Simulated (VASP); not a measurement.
# MnRh (Pm-3m) in VASP: further runs

MnRh is run at these levels: PBEsol; tasks: single point.

Everything below comes from runs of VASP 6.6.1. Logs are shortened: lines on timing, memory, paths and dates and some standing lists are left out, and cuts for length are marked.

## (1) The cell of the first run

It takes space group Pm-3m (No. 221, cubic). Conventional cell: a = 2.714 Å, b = 2.714 Å, c = 2.714 Å, α = 90.00°, β = 90.00°, γ = 90.00°. Within 3.1 Å of Mn (site symmetry m-3m) lie 8 Rh at 2.35 Å and 6 Mn at 2.71 Å. Rh (site symmetry m-3m) has 8 Mn at 2.35 Å and 6 Rh at 2.71 Å within 3.1 Å.

## (2) Single point, PBEsol, collinear spin, ferromagnetic start (10.00 Å³/atom)

INCAR reads:

```
SYSTEM = MnRh
PREC = Accurate
ENCUT = 520
EDIFF = 1E-6
ISMEAR = 0
SIGMA = 0.15
LREAL = .FALSE.
LASPH = .TRUE.
NELM = 150
ALGO = Fast
ISIF = 2
LWAVE = .FALSE.
LCHARG = .FALSE.
ISPIN = 2
MAGMOM = 2.1 0.6
LORBIT = 11
NUPDOWN = 2.7
LMAXMIX = 4
GGA = PS
NBANDS = 25
```

KPOINTS reads:

```
regular mesh
0
G
  16 16 16
  0 0 0
```

POSCAR reads:

```
MnRh
1.0
    2.7143271330      0.0000000000      0.0000000000
    0.0000000000      2.7143271330      0.0000000000
    0.0000000000      0.0000000000      2.7143271330
Mn Rh
1 1
Direct
    0.0000000000      0.0000000000      0.0000000000
    0.5000000000      0.5000000000      0.5000000000
```

Potentials or basis: VASP PAW PBE potentials, release 64 (Mn_pv, Rh_pv).

Run with:

```console
$ cat potpaw_PBE.64/Mn_pv/POTCAR potpaw_PBE.64/Rh_pv/POTCAR > POTCAR
$ mpirun -np 1 vasp_std > vasp.out
```

OUTCAR:

```text
SYSTEM = MnRh
   PREC = Accurate
   ENCUT = 520
   EDIFF = 1E-6
   ISMEAR = 0
   LREAL = .FALSE.
   LASPH = .TRUE.
   NELM = 150
   ISIF = 2
   ISPIN = 2
   LORBIT = 11
   NUPDOWN = 2.7
   GGA = PS

 ion  position               nearest neighbor table
   1  0.000  0.000  0.000-   2 2.35   2 2.35   2 2.35   2 2.35   2 2.35   2 2.35   2 2.35   2 2.35

   2  0.500  0.500  0.500-   1 2.35   1 2.35   1 2.35   1 2.35   1 2.35   1 2.35   1 2.35   1 2.35

  LATTYP: Found a simple cubic cell.
 ALAT       =     2.7143271330

  Lattice vectors:

 A1 = (   2.7143271330,   0.0000000000,   0.0000000000)
 A2 = (   0.0000000000,   2.7143271330,   0.0000000000)
 A3 = (   0.0000000000,   0.0000000000,   2.7143271330)

Analysis of symmetry for initial positions (statically):
=====================================================================
 Subroutine PRICEL returns:
 Original cell was already a primitive cell.

 Routine SETGRP: Setting up the symmetry group for a
 simple cubic supercell.

 Subroutine GETGRP returns: Found 48 space group operations
 (whereof 48 operations were pure point group operations)
 out of a pool of 48 trial point group operations.

The static configuration has the point symmetry O_h .

Analysis of symmetry for dynamics (positions and initial velocities):
=====================================================================
 Subroutine PRICEL returns:
 Original cell was already a primitive cell.

 Routine SETGRP: Setting up the symmetry group for a
 simple cubic supercell.

 Subroutine GETGRP returns: Found 48 space group operations
 (whereof 48 operations were pure point group operations)
 out of a pool of 48 trial point group operations.

The dynamic configuration has the point symmetry O_h .

Analysis of structural, dynamic, and magnetic symmetry:
=====================================================================
 Subroutine PRICEL returns:
 Original cell was already a primitive cell.

 Routine SETGRP: Setting up the symmetry group for a
 simple cubic supercell.

 Subroutine GETGRP returns: Found 48 space group operations
 (whereof 48 operations were pure point group operations)
 out of a pool of 48 trial point group operations.

The overall configuration has the point symmetry O_h .

 Subroutine INISYM returns: Found 48 space group operations
 (whereof 48 operations are pure point group operations),
 and found     1 'primitive' translations

----------------------------------------------------------------------------------------
[... 110 lines left out ...]
   IALGO  =     68    algorithm
   IMIX   =      4    mixing-type and parameters
     AMIX     =   0.40;   BMIX     =  1.00
     AMIX_MAG =   1.60;   BMIX_MAG =  1.00
  volume/ion in A,a.u.               =      10.00        67.48
  Fermi-wavevector in a.u.,A,eV,Ry     =   1.831465  3.460967 45.637539  3.354265
  Thomas-Fermi vector in A             =   2.885714
   LORBIT       =     11    0 simple, 1 ext, 2 COOP (PROOUT), +10 PAW based schemes
   GGA     = PS    functional components
   LHFCALC =     F    Hartree Fock is set to
   AEXX    =    0.0000 exact exchange contribution
   IVDW    =     0    specifies the selected vdW correction
   LEPSILON=     F    determine dielectric tensor
   LRPA    =     F    only Hartree local field effects (RPA)
 spin polarized calculation
 RMM-DIIS sequential band-by-band and
 Gauss-broadening in eV      SIGMA  =   0.15
  energy-cutoff  :      520.00
  volume of cell :       20.00
 maximum number of plane-waves:       554
   NGX = 11   NGY = 11   NGZ = 11

 number of electron      28.0000034 magnetization       2.7000010

 Free energy of the ion-electron system (eV)
  ---------------------------------------------------
  ext. energy  EPLUGINS =         0.00000000
  ---------------------------------------------------
  free energy    TOTEN  =       -16.13894101 eV

  energy without entropy =      -16.10640489  energy(sigma->0) =      -16.12267295

 E-fermi :  15.4216     XC(G=0): -15.4885

 val. band max:       15.4122969431   @ k =   0.3750   0.1250   0.1250
 cond. band min:      15.2822887002   @ k =   0.5000   0.1875   0.0625
 fundamental gap:     -0.1300082430
 Fermi energy:        15.2771327241

 spin component 1

 k-point     1 :       0.0000    0.0000    0.0000
  band No.  band energies     occupation
      1     -33.8716      1.00000
      2     -33.8716      1.00000
      3     -33.8716      1.00000
      4     -32.1302      1.00000
      5     -32.1302      1.00000
      6     -32.1302      1.00000
[... 661 lines left out ...]
     24      37.1802      0.00000
     25      38.7494      0.00000

 [... further k-points ...]

 spin component 2

 k-point     1 :       0.0000    0.0000    0.0000
  band No.  band energies     occupation
      1     -32.1850      1.00000
      2     -32.1850      1.00000
      3     -32.1850      1.00000
      4     -31.0866      1.00000
      5     -31.0866      1.00000
      6     -31.0866      1.00000
[... 661 lines left out ...]
     24      37.7095      0.00000
     25      39.3085      0.00000

 [... further k-points ...]
[... 5 lines left out ...]
  --------------------------------------------------------------------------------------
  -------------------------------------------------------------------------------------
  Total       13.3703805     13.3703805     13.3703805      0.0000000      0.0000000     -0.0000000
  in kB     1071.1931466   1071.1931466   1071.1931466      0.0000000      0.0000000     -0.0000000
  external PRESSURE =    1071.1931466 kB  Pullay stress =       0.0000000 kB

 VOLUME and BASIS-vectors are now :
 -----------------------------------------------------------------------------
  energy-cutoff  :      520.00
  volume of cell :       20.00
      direct lattice vectors                 reciprocal lattice vectors
     2.714327133  0.000000000  0.000000000     0.368415431  0.000000000  0.000000000
     0.000000000  2.714327133  0.000000000     0.000000000  0.368415431  0.000000000
     0.000000000  0.000000000  2.714327133     0.000000000  0.000000000  0.368415431

 POSITION                                       TOTAL-FORCE (eV/Angst)
 -----------------------------------------------------------------------------------
      0.00000      0.00000      0.00000         0.000000      0.000000      0.000000
      1.35716      1.35716      1.35716         0.000000      0.000000      0.000000
 -----------------------------------------------------------------------------------
    total drift:                               -0.000000      0.000000     -0.000000

  FREE ENERGIE OF THE ION-ELECTRON SYSTEM (eV)
  ---------------------------------------------------
  free  energy   TOTEN  =       -16.1389410109 eV

  energy  without entropy=      -16.1064048879  energy(sigma->0) =      -16.12267295

 total charge

# of ion       s       p       d       tot
------------------------------------------
    1        0.469   6.497   5.356  12.321
    2        0.544   6.508   7.372  14.423
--------------------------------------------------
tot          1.013  13.005  12.727  26.744

 magnetization (x)

# of ion       s       p       d       tot
------------------------------------------
    1        0.003   0.009   2.137   2.148
    2       -0.009  -0.009   0.519   0.501
--------------------------------------------------
tot         -0.006  -0.001   2.656   2.649
```

Wall time 3.6 min (1 thread of Intel Xeon 8259CL, shared host); peak memory 0.23 GiB.

What came out:

- Free energy: -16.1389 eV
- Pressure: 107.1 GPa
- Net moment: 2.70 μB per cell
- Site moments: Mn +2.15; Rh +0.50 μB
- Valence electrons inside the program's atomic spheres: Mn 12.32; Rh 14.42

Caveat: the cell stands under pressure; the PAW data sets were made with another functional, which shifts forces and pressure a little; the total moment is fixed, so each spin has its own Fermi level and the state may be an excited one.

## (3) Single point, PBEsol, collinear spin, ferromagnetic start (10.00 Å³/atom)

INCAR reads:

```
ALGO = Fast
EDIFF = 1E-6
ENCUT = 520
GGA = PS
ISIF = 2
ISMEAR = 0
ISPIN = 2
LASPH = True
LCHARG = False
LMAXMIX = 4
LORBIT = 11
LREAL = False
LWAVE = False
MAGMOM = 3.5 1
NBANDS = 25
NELM = 150
NUPDOWN = 4.5
PREC = Accurate
SIGMA = 0.15
```

KPOINTS reads:

```
k-points
0
Gamma
  16 16 16
```

POSCAR is that of step 2.

Potentials or basis: VASP PAW PBE potentials, release 64 (Mn_pv, Rh_pv).

Run with:

```console
$ cat potpaw_PBE.64/Mn_pv/POTCAR potpaw_PBE.64/Rh_pv/POTCAR > POTCAR
$ mpirun -np 1 vasp_std > vasp.out
```

OUTCAR:

```text
EDIFF = 1E-6
   ENCUT = 520
   GGA = PS
   ISIF = 2
   ISMEAR = 0
   ISPIN = 2
   LASPH = True
   LORBIT = 11
   LREAL = False
   NELM = 150
   NUPDOWN = 4.5
   PREC = Accurate

 ion  position               nearest neighbor table
   1  0.000  0.000  0.000-   2 2.35   2 2.35   2 2.35   2 2.35   2 2.35   2 2.35   2 2.35   2 2.35

   2  0.500  0.500  0.500-   1 2.35   1 2.35   1 2.35   1 2.35   1 2.35   1 2.35   1 2.35   1 2.35

  LATTYP: Found a simple cubic cell.
 ALAT       =     2.7143271330

  Lattice vectors:

 A1 = (   2.7143271330,   0.0000000000,   0.0000000000)
 A2 = (   0.0000000000,   2.7143271330,   0.0000000000)
 A3 = (   0.0000000000,   0.0000000000,   2.7143271330)

Analysis of symmetry for initial positions (statically):
=====================================================================
 Subroutine PRICEL returns:
 Original cell was already a primitive cell.

 Routine SETGRP: Setting up the symmetry group for a
 simple cubic supercell.

 Subroutine GETGRP returns: Found 48 space group operations
 (whereof 48 operations were pure point group operations)
 out of a pool of 48 trial point group operations.

The static configuration has the point symmetry O_h .

Analysis of symmetry for dynamics (positions and initial velocities):
=====================================================================
 Subroutine PRICEL returns:
 Original cell was already a primitive cell.

 Routine SETGRP: Setting up the symmetry group for a
 simple cubic supercell.

 Subroutine GETGRP returns: Found 48 space group operations
 (whereof 48 operations were pure point group operations)
 out of a pool of 48 trial point group operations.

The dynamic configuration has the point symmetry O_h .

Analysis of structural, dynamic, and magnetic symmetry:
=====================================================================
 Subroutine PRICEL returns:
 Original cell was already a primitive cell.

 Routine SETGRP: Setting up the symmetry group for a
 simple cubic supercell.

 Subroutine GETGRP returns: Found 48 space group operations
 (whereof 48 operations were pure point group operations)
 out of a pool of 48 trial point group operations.

The overall configuration has the point symmetry O_h .

 Subroutine INISYM returns: Found 48 space group operations
 (whereof 48 operations are pure point group operations),
 and found     1 'primitive' translations

----------------------------------------------------------------------------------------

                                     Primitive cell

  volume of cell :      19.9980

  direct lattice vectors                    reciprocal lattice vectors
     2.714327133  0.000000000  0.000000000     0.368415431  0.000000000  0.000000000
     0.000000000  2.714327133  0.000000000     0.000000000  0.368415431  0.000000000
     0.000000000  0.000000000  2.714327133     0.000000000  0.000000000  0.368415431

  length of vectors
     2.714327133  2.714327133  2.714327133     0.368415431  0.368415431  0.368415431

[... 63 lines left out ...]
   number of dos      NEDOS =    301   number of ions     NIONS =      2
   total plane-waves  NPLWV =   8000
   dimension x,y,z NGX =    20 NGY =   20 NGZ =   20
   dimension x,y,z NGXF=    40 NGYF=   40 NGZF=   40
   ions per type =               1   1
   NGX,Y,Z   is equivalent  to a cutoff of  12.25, 12.25, 12.25 a.u.
   NGXF,Y,Z  is equivalent  to a cutoff of  24.50, 24.50, 24.50 a.u.
 SYSTEM =  unknown system
   PREC   = accura    normal or accurate (medium, high low for compatibility)
   ISTART =      0    job   : 0-new  1-cont  2-samecut
   ICHARG =      2    charge: 1-file 2-atom 10-const
   ISPIN  =      2    spin polarized calculation?
   LNONCOLLINEAR =      F non collinear calculations
   LSORBIT =      F    spin-orbit coupling
   LASPH  =      T    aspherical Exc in radial PAW
   ENCUT  =  520.0 eV  38.22 Ry    6.18 a.u.   5.05  5.05  5.05*2*pi/ulx,y,z
   NELM   =    150;   NELMIN=  2; NELMDL= -5     # of ELM steps
   EDIFF  = 0.1E-05   stopping-criterion for ELM
   LREAL  =      F    real-space projection
   EDIFFG = 0.1E-04   stopping-criterion for IOM
   NSW    =      0    number of steps for IOM
   IBRION =     -1    ionic relax: 0-MD 1-quasi-New 2-CG
   NFREE  =      0    steps in history (QN), initial steepest desc. (CG)
   ISIF   =      2    stress and relaxation
   ISYM   =      2    0-nonsym 1-usesym 2-fastsym
   POTIM  = 0.5000    time-step for ionic-motion
   TEBEG  =    0.0;   TEEND  =   0.0 temperature during run
   PSTRESS=    0.0 pullay stress
   NELECT =      28.0000    total number of electrons
   NUPDOWN=       4.5000    fix difference up-down
   EMIN   =  10.00;   EMAX   =-10.00  energy-range for DOS
   EFERMI =   0.00;   METHOD = LEGACY
   ISMEAR =     0;   SIGMA  =   0.15  broadening in eV -4-tet -1-fermi 0-gaus
   EFERMI_NEDOS =   21; number of points for ismear=-14 and -15
   IALGO  =     68    algorithm
   IMIX   =      4    mixing-type and parameters
     AMIX     =   0.40;   BMIX     =  1.00
     AMIX_MAG =   1.60;   BMIX_MAG =  1.00
  volume/ion in A,a.u.               =      10.00        67.48
  Fermi-wavevector in a.u.,A,eV,Ry     =   1.831465  3.460967 45.637539  3.354265
  Thomas-Fermi vector in A             =   2.885714
   LORBIT       =     11    0 simple, 1 ext, 2 COOP (PROOUT), +10 PAW based schemes
   GGA     = PS    functional components
   LHFCALC =     F    Hartree Fock is set to
   AEXX    =    0.0000 exact exchange contribution
   IVDW    =     0    specifies the selected vdW correction
   LEPSILON=     F    determine dielectric tensor
   LRPA    =     F    only Hartree local field effects (RPA)
 spin polarized calculation
 RMM-DIIS sequential band-by-band and
 Gauss-broadening in eV      SIGMA  =   0.15
  energy-cutoff  :      520.00
  volume of cell :       20.00
 maximum number of plane-waves:       554
   NGX = 11   NGY = 11   NGZ = 11

 number of electron      28.0000032 magnetization       4.5000012

 Free energy of the ion-electron system (eV)
  ---------------------------------------------------
  ext. energy  EPLUGINS =         0.00000000
  ---------------------------------------------------
  free energy    TOTEN  =       -15.63114151 eV

  energy without entropy =      -15.61923483  energy(sigma->0) =      -15.62518817

 E-fermi :  13.9970     XC(G=0): -15.4361

 val. band max:       16.0997060796   @ k =   0.1875   0.0625   0.0625
 cond. band min:      14.0082191403   @ k =   0.5000   0.5000   0.3125
 fundamental gap:     -2.0914869394
 Fermi energy:        16.0998187266

 spin component 1

 k-point     1 :       0.0000    0.0000    0.0000
  band No.  band energies     occupation
      1     -34.2176      1.00000
      2     -34.2176      1.00000
      3     -34.2176      1.00000
      4     -31.9126      1.00000
      5     -31.9126      1.00000
      6     -31.9126      1.00000
[... 661 lines left out ...]
     24      37.0745      0.00000
     25      38.5790      0.00000

 [... further k-points ...]

 spin component 2

 k-point     1 :       0.0000    0.0000    0.0000
  band No.  band energies     occupation
      1     -31.5223      1.00000
      2     -31.5223      1.00000
      3     -31.5223      1.00000
      4     -30.3028      1.00000
      5     -30.3028      1.00000
      6     -30.3028      1.00000
[... 661 lines left out ...]
     24      38.0983      0.00000
     25      39.6591      0.00000

 [... further k-points ...]
[... 5 lines left out ...]
  --------------------------------------------------------------------------------------
  -------------------------------------------------------------------------------------
  Total       16.7845645     16.7845645     16.7845645      0.0000000      0.0000000     -0.0000000
  in kB     1344.7269103   1344.7269103   1344.7269103      0.0000000      0.0000000     -0.0000000
  external PRESSURE =    1344.7269103 kB  Pullay stress =       0.0000000 kB

 VOLUME and BASIS-vectors are now :
 -----------------------------------------------------------------------------
  energy-cutoff  :      520.00
  volume of cell :       20.00
      direct lattice vectors                 reciprocal lattice vectors
     2.714327133  0.000000000  0.000000000     0.368415431  0.000000000  0.000000000
     0.000000000  2.714327133  0.000000000     0.000000000  0.368415431  0.000000000
     0.000000000  0.000000000  2.714327133     0.000000000  0.000000000  0.368415431

 POSITION                                       TOTAL-FORCE (eV/Angst)
 -----------------------------------------------------------------------------------
      0.00000      0.00000      0.00000         0.000000      0.000000      0.000000
      1.35716      1.35716      1.35716         0.000000      0.000000      0.000000
 -----------------------------------------------------------------------------------
    total drift:                               -0.000000      0.000000     -0.000000

  FREE ENERGIE OF THE ION-ELECTRON SYSTEM (eV)
  ---------------------------------------------------
  free  energy   TOTEN  =       -15.6311415085 eV

  energy  without entropy=      -15.6192348309  energy(sigma->0) =      -15.62518817

 total charge

# of ion       s       p       d       tot
------------------------------------------
    1        0.479   6.505   5.306  12.290
    2        0.545   6.478   7.483  14.507
--------------------------------------------------
tot          1.024  12.983  12.789  26.797

 magnetization (x)

# of ion       s       p       d       tot
------------------------------------------
    1        0.025   0.069   3.269   3.362
    2        0.003   0.063   0.915   0.980
--------------------------------------------------
tot          0.027   0.132   4.183   4.343
```

stdout:

```text
POSCAR found type information on POSCAR MnRh
 POSCAR found :  2 types and       2 ions
 scaLAPACK will be used
 -----------------------------------------------------------------------------
|                                                                             |
|                                                                             |
|     You enforced a specific xc type in the INCAR file but a different       |
|     I HOPE YOU KNOW WHAT YOU ARE DOING!                                     |
|                                                                             |
 -----------------------------------------------------------------------------

 LDA part: xc-table for (Slater+PW92), standard interpolation
 POSCAR, INCAR and KPOINTS ok, starting setup
 FFT: planning ... GRIDC
 FFT: planning ... GRID_SOFT
 FFT: planning ... GRID
 WAVECAR not read
 entering main loop
WARNING in EDDRMM: call to ZHEGV failed, returncode =   8  4     24
```

It took 3.7 min on 1 thread of Intel Xeon 8259CL, shared host; peak memory 0.23 GiB.

What came out:

```
Free energy                                           : -15.6311 eV
Pressure                                              : 134.5 GPa
Net moment                                            : 4.50 μB per cell
Site moments                                          : Mn +3.36; Rh +0.98 μB
Valence electrons inside the program's atomic spheres : Mn 12.29; Rh 14.51
```

Caveat: the cell stands under pressure; the PAW data sets were made with another functional, which shifts forces and pressure a little; the total moment is fixed, so each spin has its own Fermi level and the state may be an excited one.
